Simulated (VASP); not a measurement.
# LaHg (P1) in VASP: further runs

The runs below take LaHg through single point, with r2SCAN.

Program: VASP 6.6.1. These are calculated values, not measurements. Logs are shortened: lines on timing, memory, paths and dates and some standing lists are left out, and cuts for length are marked.

### 1 The cell of the first run

The typed cell holds 2 atoms: a = 3.864 Å, b = 3.864 Å, c = 3.864 Å, α = 90.00°, β = 90.00°, γ = 90.00°.

### 2 Single point, r2SCAN

The input, POSCAR:

```
LaHg
1.0
    3.8640000000      0.0000000000      0.0000000000
    0.0000000000      3.8640000000      0.0000000000
    0.0000000000      0.0000000000      3.8640000000
La Hg
1 1
Direct
    0.4933840166      0.4911100000      0.4974200000
    0.9957200000      0.0088200000      0.0038100000
```

The input, INCAR.step1:

```
PREC = Accurate
ENCUT = 520
ISMEAR = -1
SIGMA = 0.15
LREAL = False
LASPH = True
NELM = 100
NBANDS = 18
GGA = PE
ALGO = Normal
EDIFF = 1E-4
LWAVE = True
LCHARG = False
```

The input, INCAR.step2:

```
PREC = Accurate
ENCUT = 520
EDIFF = 1E-6
ISMEAR = -1
SIGMA = 0.15
LREAL = False
LASPH = True
NELM = 100
ALGO = Normal
ISIF = 2
LWAVE = False
LCHARG = True
METAGGA = R2SCAN
LMIXTAU = True
LELF = True
LVHAR = True
NBANDS = 18
ISTART = 1
```

The input, KPOINTS:

```
regular mesh
0
Gamma
  5 5 5
```

Potentials or basis: VASP PAW PBE potentials, release 64 (La, Hg).

Launch:

```console
$ cat potpaw_PBE.64/La/POTCAR potpaw_PBE.64/Hg/POTCAR > POTCAR
$ cp INCAR.step1 INCAR
$ mpirun -np 1 vasp_std > vasp.out
$ cp INCAR.step2 INCAR
$ mpirun -np 1 vasp_std > vasp.out
```

OUTCAR:

```text
PREC = Accurate
   ENCUT = 520
   EDIFF = 1E-6
   ISMEAR = -1
   LREAL = False
   LASPH = True
   NELM = 100
   ISIF = 2
   METAGGA = R2SCAN
   ISTART = 1

 ion  position               nearest neighbor table
   1  0.493  0.491  0.497-   2 3.29   2 3.30   2 3.32   2 3.33   2 3.37   2 3.38   2 3.40   2 3.41

   2  0.996  0.009  0.004-   1 3.29   1 3.30   1 3.32   1 3.33   1 3.37   1 3.38   1 3.40   1 3.41

  LATTYP: Found a simple cubic cell.
 ALAT       =     3.8640000000

  Lattice vectors:

 A1 = (   3.8640000000,   0.0000000000,   0.0000000000)
 A2 = (   0.0000000000,   3.8640000000,   0.0000000000)
 A3 = (   0.0000000000,   0.0000000000,   3.8640000000)

Analysis of symmetry for initial positions (statically):
=====================================================================
 Subroutine PRICEL returns:
 Original cell was already a primitive cell.

 Routine SETGRP: Setting up the symmetry group for a
 simple cubic supercell.

 Subroutine GETGRP returns: Found  1 space group operations
 (whereof  1 operations were pure point group operations)
 out of a pool of 48 trial point group operations.

The static configuration has the point symmetry C_1 .

Analysis of symmetry for dynamics (positions and initial velocities):
=====================================================================
 Subroutine PRICEL returns:
 Original cell was already a primitive cell.

 Routine SETGRP: Setting up the symmetry group for a
 simple cubic supercell.

 Subroutine GETGRP returns: Found  1 space group operations
 (whereof  1 operations were pure point group operations)
 out of a pool of 48 trial point group operations.

The dynamic configuration has the point symmetry C_1 .

 Subroutine INISYM returns: Found  1 space group operations
 (whereof  1 operations are pure point group operations),
 and found     1 'primitive' translations

----------------------------------------------------------------------------------------

                                     Primitive cell

  volume of cell :      57.6914

  direct lattice vectors                    reciprocal lattice vectors
     3.864000000  0.000000000  0.000000000     0.258799172  0.000000000  0.000000000
     0.000000000  3.864000000  0.000000000     0.000000000  0.258799172  0.000000000
     0.000000000  0.000000000  3.864000000     0.000000000  0.000000000  0.258799172

  length of vectors
     3.864000000  3.864000000  3.864000000     0.258799172  0.258799172  0.258799172

  position of ions in fractional coordinates (direct lattice)
     0.493384017  0.491110000  0.497420000
     0.995720000  0.008820000  0.003810000

  ion indices of the primitive-cell ions
   primitive index   ion index
                 1           1
                 2           2

----------------------------------------------------------------------------------------

 KPOINTS: regular mesh

Automatic generation of k-mesh.
 Grid dimensions read from file:
 generate k-points for:    5    5    5

 Generating k-lattice:

  Cartesian coordinates                     Fractional coordinates (reciprocal lattice)
     0.051759834  0.000000000  0.000000000     0.200000000  0.000000000  0.000000000
     0.000000000  0.051759834  0.000000000     0.000000000  0.200000000  0.000000000
     0.000000000  0.000000000  0.051759834     0.000000000  0.000000000  0.200000000

  Length of vectors
     0.051759834  0.051759834  0.051759834

  Shift w.r.t. Gamma in fractional coordinates (k-lattice)
     0.000000000  0.000000000  0.000000000

 Subroutine IBZKPT returns following result:
 ===========================================

 Found     63 irreducible k-points:

 Following reciprocal coordinates:
            Coordinates               Weight
  0.000000  0.000000  0.000000      1.000000
  0.200000  0.000000  0.000000      2.000000
  0.000000  0.200000  0.000000      2.000000
  0.000000  0.000000  0.200000      2.000000
  0.400000  0.000000  0.000000      2.000000
  0.000000  0.400000  0.000000      2.000000
[... 16 lines left out ...]
  0.000000 -0.200000  0.400000      2.000000
  0.400000 -0.200000  0.000000      2.000000
 [... further k-points ...]
   k-points           NKPTS =     63   k-points in BZ     NKDIM =     63   number of bands    NBANDS=     18
   number of dos      NEDOS =    301   number of ions     NIONS =      2
   total plane-waves  NPLWV =  27000
   dimension x,y,z NGX =    30 NGY =   30 NGZ =   30
   dimension x,y,z NGXF=    60 NGYF=   60 NGZF=   60
   ions per type =               1   1
   NGX,Y,Z   is equivalent  to a cutoff of  12.91, 12.91, 12.91 a.u.
   NGXF,Y,Z  is equivalent  to a cutoff of  25.81, 25.81, 25.81 a.u.
 SYSTEM =  unknown system
   PREC   = accura    normal or accurate (medium, high low for compatibility)
   ISTART =      1    job   : 0-new  1-cont  2-samecut
   ICHARG =      0    charge: 1-file 2-atom 10-const
   ISPIN  =      1    spin polarized calculation?
   LNONCOLLINEAR =      F non collinear calculations
   LSORBIT =      F    spin-orbit coupling
   LASPH  =      T    aspherical Exc in radial PAW
   ENCUT  =  520.0 eV  38.22 Ry    6.18 a.u.   7.18  7.18  7.18*2*pi/ulx,y,z
   NELM   =    100;   NELMIN=  2; NELMDL=  0     # of ELM steps
   EDIFF  = 0.1E-05   stopping-criterion for ELM
   LREAL  =      F    real-space projection
   EDIFFG = 0.1E-04   stopping-criterion for IOM
   NSW    =      0    number of steps for IOM
   IBRION =     -1    ionic relax: 0-MD 1-quasi-New 2-CG
   NFREE  =      0    steps in history (QN), initial steepest desc. (CG)
   ISIF   =      2    stress and relaxation
   ISYM   =      2    0-nonsym 1-usesym 2-fastsym
   POTIM  = 0.5000    time-step for ionic-motion
   TEBEG  =    0.0;   TEEND  =   0.0 temperature during run
   PSTRESS=    0.0 pullay stress
   NELECT =      23.0000    total number of electrons
   NUPDOWN=      -1.0000    fix difference up-down
   EMIN   =  10.00;   EMAX   =-10.00  energy-range for DOS
   EFERMI =   0.00;   METHOD = LEGACY
   ISMEAR =    -1;   SIGMA  =   0.15  broadening in eV -4-tet -1-fermi 0-gaus
   EFERMI_NEDOS =   21; number of points for ismear=-14 and -15
   IALGO  =     38    algorithm
   IMIX   =      4    mixing-type and parameters
     AMIX     =   0.40;   BMIX     =  1.00
     AMIX_MAG =   1.60;   BMIX_MAG =  1.00
  volume/ion in A,a.u.               =      28.85       194.66
  Fermi-wavevector in a.u.,A,eV,Ry     =   1.204889  2.276910 19.752356  1.451757
  Thomas-Fermi vector in A             =   2.340601
   LORBIT       =      0    0 simple, 1 ext, 2 COOP (PROOUT), +10 PAW based schemes
   METAGGA = R2SCAN    functional components
   LHFCALC =     F    Hartree Fock is set to
   AEXX    =    0.0000 exact exchange contribution
   IVDW    =     0    specifies the selected vdW correction
   LEPSILON=     F    determine dielectric tensor
   LRPA    =     F    only Hartree local field effects (RPA)
 non-spin polarized calculation
  energy-cutoff  :      520.00
  volume of cell :       57.69
 maximum number of plane-waves:      1562
 NGX is ok and might be reduce to    30
   NGX = 15   NGY = 15   NGZ = 15

 number of electron      23.0000001 magnetization

 Free energy of the ion-electron system (eV)
  ---------------------------------------------------
  ext. energy  EPLUGINS =         0.00000000
  ---------------------------------------------------
  free energy    TOTEN  =       -80.34431354 eV

  energy without entropy =      -80.20361245  energy(sigma->0) =      -80.27396300

 E-fermi :   6.7023     XC(G=0): -10.9884

 val. band max:        6.6970592057   @ k =   0.0000   0.4000   0.0000
 cond. band min:       6.7322401461   @ k =   0.2000   0.0000   0.0000
 fundamental gap:      0.0351809405
 Fermi energy:         6.7022811390

 k-point     1 :       0.0000    0.0000    0.0000
  band No.  band energies     occupation
      1     -27.6953      2.00000
      2     -10.7140      2.00000
      3     -10.7136      2.00000
      4     -10.7118      2.00000
      5      -1.3087      2.00000
      6      -1.3044      2.00000
[... 10 lines left out ...]
     17       8.5810      0.00001
     18       8.5815      0.00001

 k-point     2 :       0.2000    0.0000    0.0000
  band No.  band energies     occupation
      1     -27.6778      2.00000
      2     -10.9599      2.00000
      3     -10.6994      2.00000
      4     -10.6972      2.00000
      5      -1.2674      2.00000
      6      -1.1333      2.00000
[... 10 lines left out ...]
     17       8.6220      0.00001
     18       8.6222      0.00001

 k-point     3 :       0.0000    0.2000    0.0000
  band No.  band energies     occupation
      1     -27.6778      2.00000
      2     -10.9579      2.00000
      3     -10.6994      2.00000
      4     -10.6990      2.00000
      5      -1.2699      2.00000
      6      -1.1305      2.00000
[... 10 lines left out ...]
     17       8.6219      0.00001
     18       8.6220      0.00001

 k-point     4 :       0.0000    0.0000    0.2000
  band No.  band energies     occupation
      1     -27.6778      2.00000
      2     -10.9596      2.00000
      3     -10.6994      2.00000
      4     -10.6974      2.00000
      5      -1.2677      2.00000
      6      -1.1330      2.00000
[... 375 lines left out ...]
      4     -10.6480      2.00000
      5      -1.1488      2.00000
      6      -1.0022      2.00000
[... 10 lines left out ...]
     17       8.7361      0.00000
     18       8.7489      0.00000

 k-point    23 :       0.0000   -0.2000    0.4000
  band No.  band energies     occupation
      1     -27.6332      2.00000
      2     -11.2779      2.00000
      3     -10.8791      2.00000
      4     -10.6501      2.00000
      5      -1.1496      2.00000
      6      -1.0016      2.00000
[... 10 lines left out ...]
     17       8.7361      0.00000
     18       8.7523      0.00000

 k-point    24 :       0.4000   -0.2000    0.0000
  band No.  band energies     occupation
      1     -27.6332      2.00000
      2     -11.2783      2.00000
      3     -10.8791      2.00000
      4     -10.6498      2.00000
      5      -1.1496      2.00000
      6      -1.0015      2.00000
[... 10 lines left out ...]
     17       8.7363      0.00000
     18       8.7519      0.00000

 [... further k-points ...]

------------------------ aborting loop because EDIFF is reached ----------------------------------------

  FORCE on cell =-STRESS in cart. coord.  units (eV):
  Direction    XX          YY          ZZ          XY          YZ          ZX
  --------------------------------------------------------------------------------------
  -------------------------------------------------------------------------------------
  Total        0.5066723      0.4995820      0.5053049      0.0063074      0.0172777      0.0022616
  in kB       14.0710461     13.8741384     14.0330720      0.1751653      0.4798281      0.0628087
  external PRESSURE =      13.9927522 kB  Pullay stress =       0.0000000 kB

 VOLUME and BASIS-vectors are now :
 -----------------------------------------------------------------------------
  energy-cutoff  :      520.00
  volume of cell :       57.69
      direct lattice vectors                 reciprocal lattice vectors
     3.864000000  0.000000000  0.000000000     0.258799172  0.000000000  0.000000000
     0.000000000  3.864000000  0.000000000     0.000000000  0.258799172  0.000000000
     0.000000000  0.000000000  3.864000000     0.000000000  0.000000000  0.258799172

 POSITION                                       TOTAL-FORCE (eV/Angst)
 -----------------------------------------------------------------------------------
      1.90644      1.89765      1.92203         0.019454      0.145315      0.053831
      3.84746      0.03408      0.01472        -0.019454     -0.145315     -0.053831
 -----------------------------------------------------------------------------------
    total drift:                               -0.000163     -0.000210      0.001314

  FREE ENERGIE OF THE ION-ELECTRON SYSTEM (eV)
  ---------------------------------------------------
  free  energy   TOTEN  =       -80.3443135366 eV

  energy  without entropy=      -80.2036124536  energy(sigma->0) =      -80.27396300
```

It took 8.1 min on 1 thread of Intel Xeon 8259CL, shared host; peak memory 0.24 GiB.

What came out:

```yaml
Free_energy: -80.3443 eV
Pressure: 1.4 GPa
Largest_force: 0.156 eV/Å
Band_gap_on_the_k_mesh: zero (an odd number of electrons rules out a gap without spin polarisation)
```

Forces on the atoms (eV/Å):
```
La   0.019  0.145  0.054
Hg  -0.019 -0.145 -0.054
```

Levels at points of the mesh, in eV from the Fermi level:
| k point | band 9 | band 10 | band 11 | band 12 | band 13 | band 14 |
| --- | --- | --- | --- | --- | --- | --- |
| (0.00, 0.00, 0.00) | -7.56 | -7.37 | 0.05 | 0.07 | 1.72 | 1.72 |

Caveat: the PAW data sets were made with another functional, which shifts forces and pressure a little; spin-orbit coupling is left out, which moves the levels of the heavy elements.

### 3 Single point, r2SCAN

This run uses another cell than the first one, of 28.99 Å³/atom.

The input, POSCAR:

```
LaHg
1.0
    3.8704292964      0.0000000000      0.0000000000
    0.0000000000      3.8704292964      0.0000000000
    0.0000000000      0.0000000000      3.8704292964
La Hg
1 1
Direct
    0.4985600000      0.4911100000      0.4974200000
    0.9957200000      0.0088200000      0.0038100000
```

The input, INCAR.step1:

```
SYSTEM = LaHg
PREC = Accurate ; ENCUT = 520
ISMEAR = -1 ; SIGMA = 0.15
LREAL = .False. ; LASPH = .True.
NELM = 100 ; NBANDS = 18
GGA = PE ; ALGO = Normal
EDIFF = 1E-4 ; LWAVE = .True.
LCHARG = .False.
```

The input, INCAR.step2:

```
SYSTEM = LaHg
PREC = Accurate ; ENCUT = 520
EDIFF = 1E-6 ; ISMEAR = -1
SIGMA = 0.15 ; LREAL = .False.
LASPH = .True. ; NELM = 100
ALGO = Normal ; ISIF = 2
LWAVE = .False. ; LCHARG = .False.
METAGGA = R2SCAN ; LMIXTAU = .True.
NBANDS = 18 ; ISTART = 1
```

The input, KPOINTS:

```
regular mesh
0
Gamma
  5 5 5
  0 0 0
```

Potentials or basis: VASP PAW PBE potentials, release 64 (La, Hg).

Launch:

```console
$ cat potpaw_PBE.64/La/POTCAR potpaw_PBE.64/Hg/POTCAR > POTCAR
$ cp INCAR.step1 INCAR
$ mpirun -np 1 vasp_std > vasp.out
$ cp INCAR.step2 INCAR
$ mpirun -np 1 vasp_std > vasp.out
```

Wall time 8.1 min (1 thread of Intel Xeon 8259CL, shared host); peak memory 0.24 GiB.

The run converged. Its results:

```yaml
Free_energy: -80.3466 eV
Pressure: 1.1 GPa
Largest_force: 0.153 eV/Å
Band_gap_on_the_k_mesh: zero (an odd number of electrons rules out a gap without spin polarisation)
```

Forces on the atoms (eV/Å):
```
La  -0.023  0.141  0.053
Hg   0.023 -0.141 -0.053
```

Levels at points of the mesh, in eV from the Fermi level:
```tsv
k point	band 7	band 8	band 9	band 10	band 11	band 12	band 13	band 14	band 15	band 16
(0.00, 0.00, 0.00)	-7.55	-7.54	-7.54	-7.35	0.05	0.07	1.71	1.71	1.72	1.87
```

Caveat: the PAW data sets were made with another functional, which shifts forces and pressure a little; spin-orbit coupling is left out, which moves the levels of the heavy elements.

The gap in the log of VASP goes by the Fermi energy; the results here count the filled bands.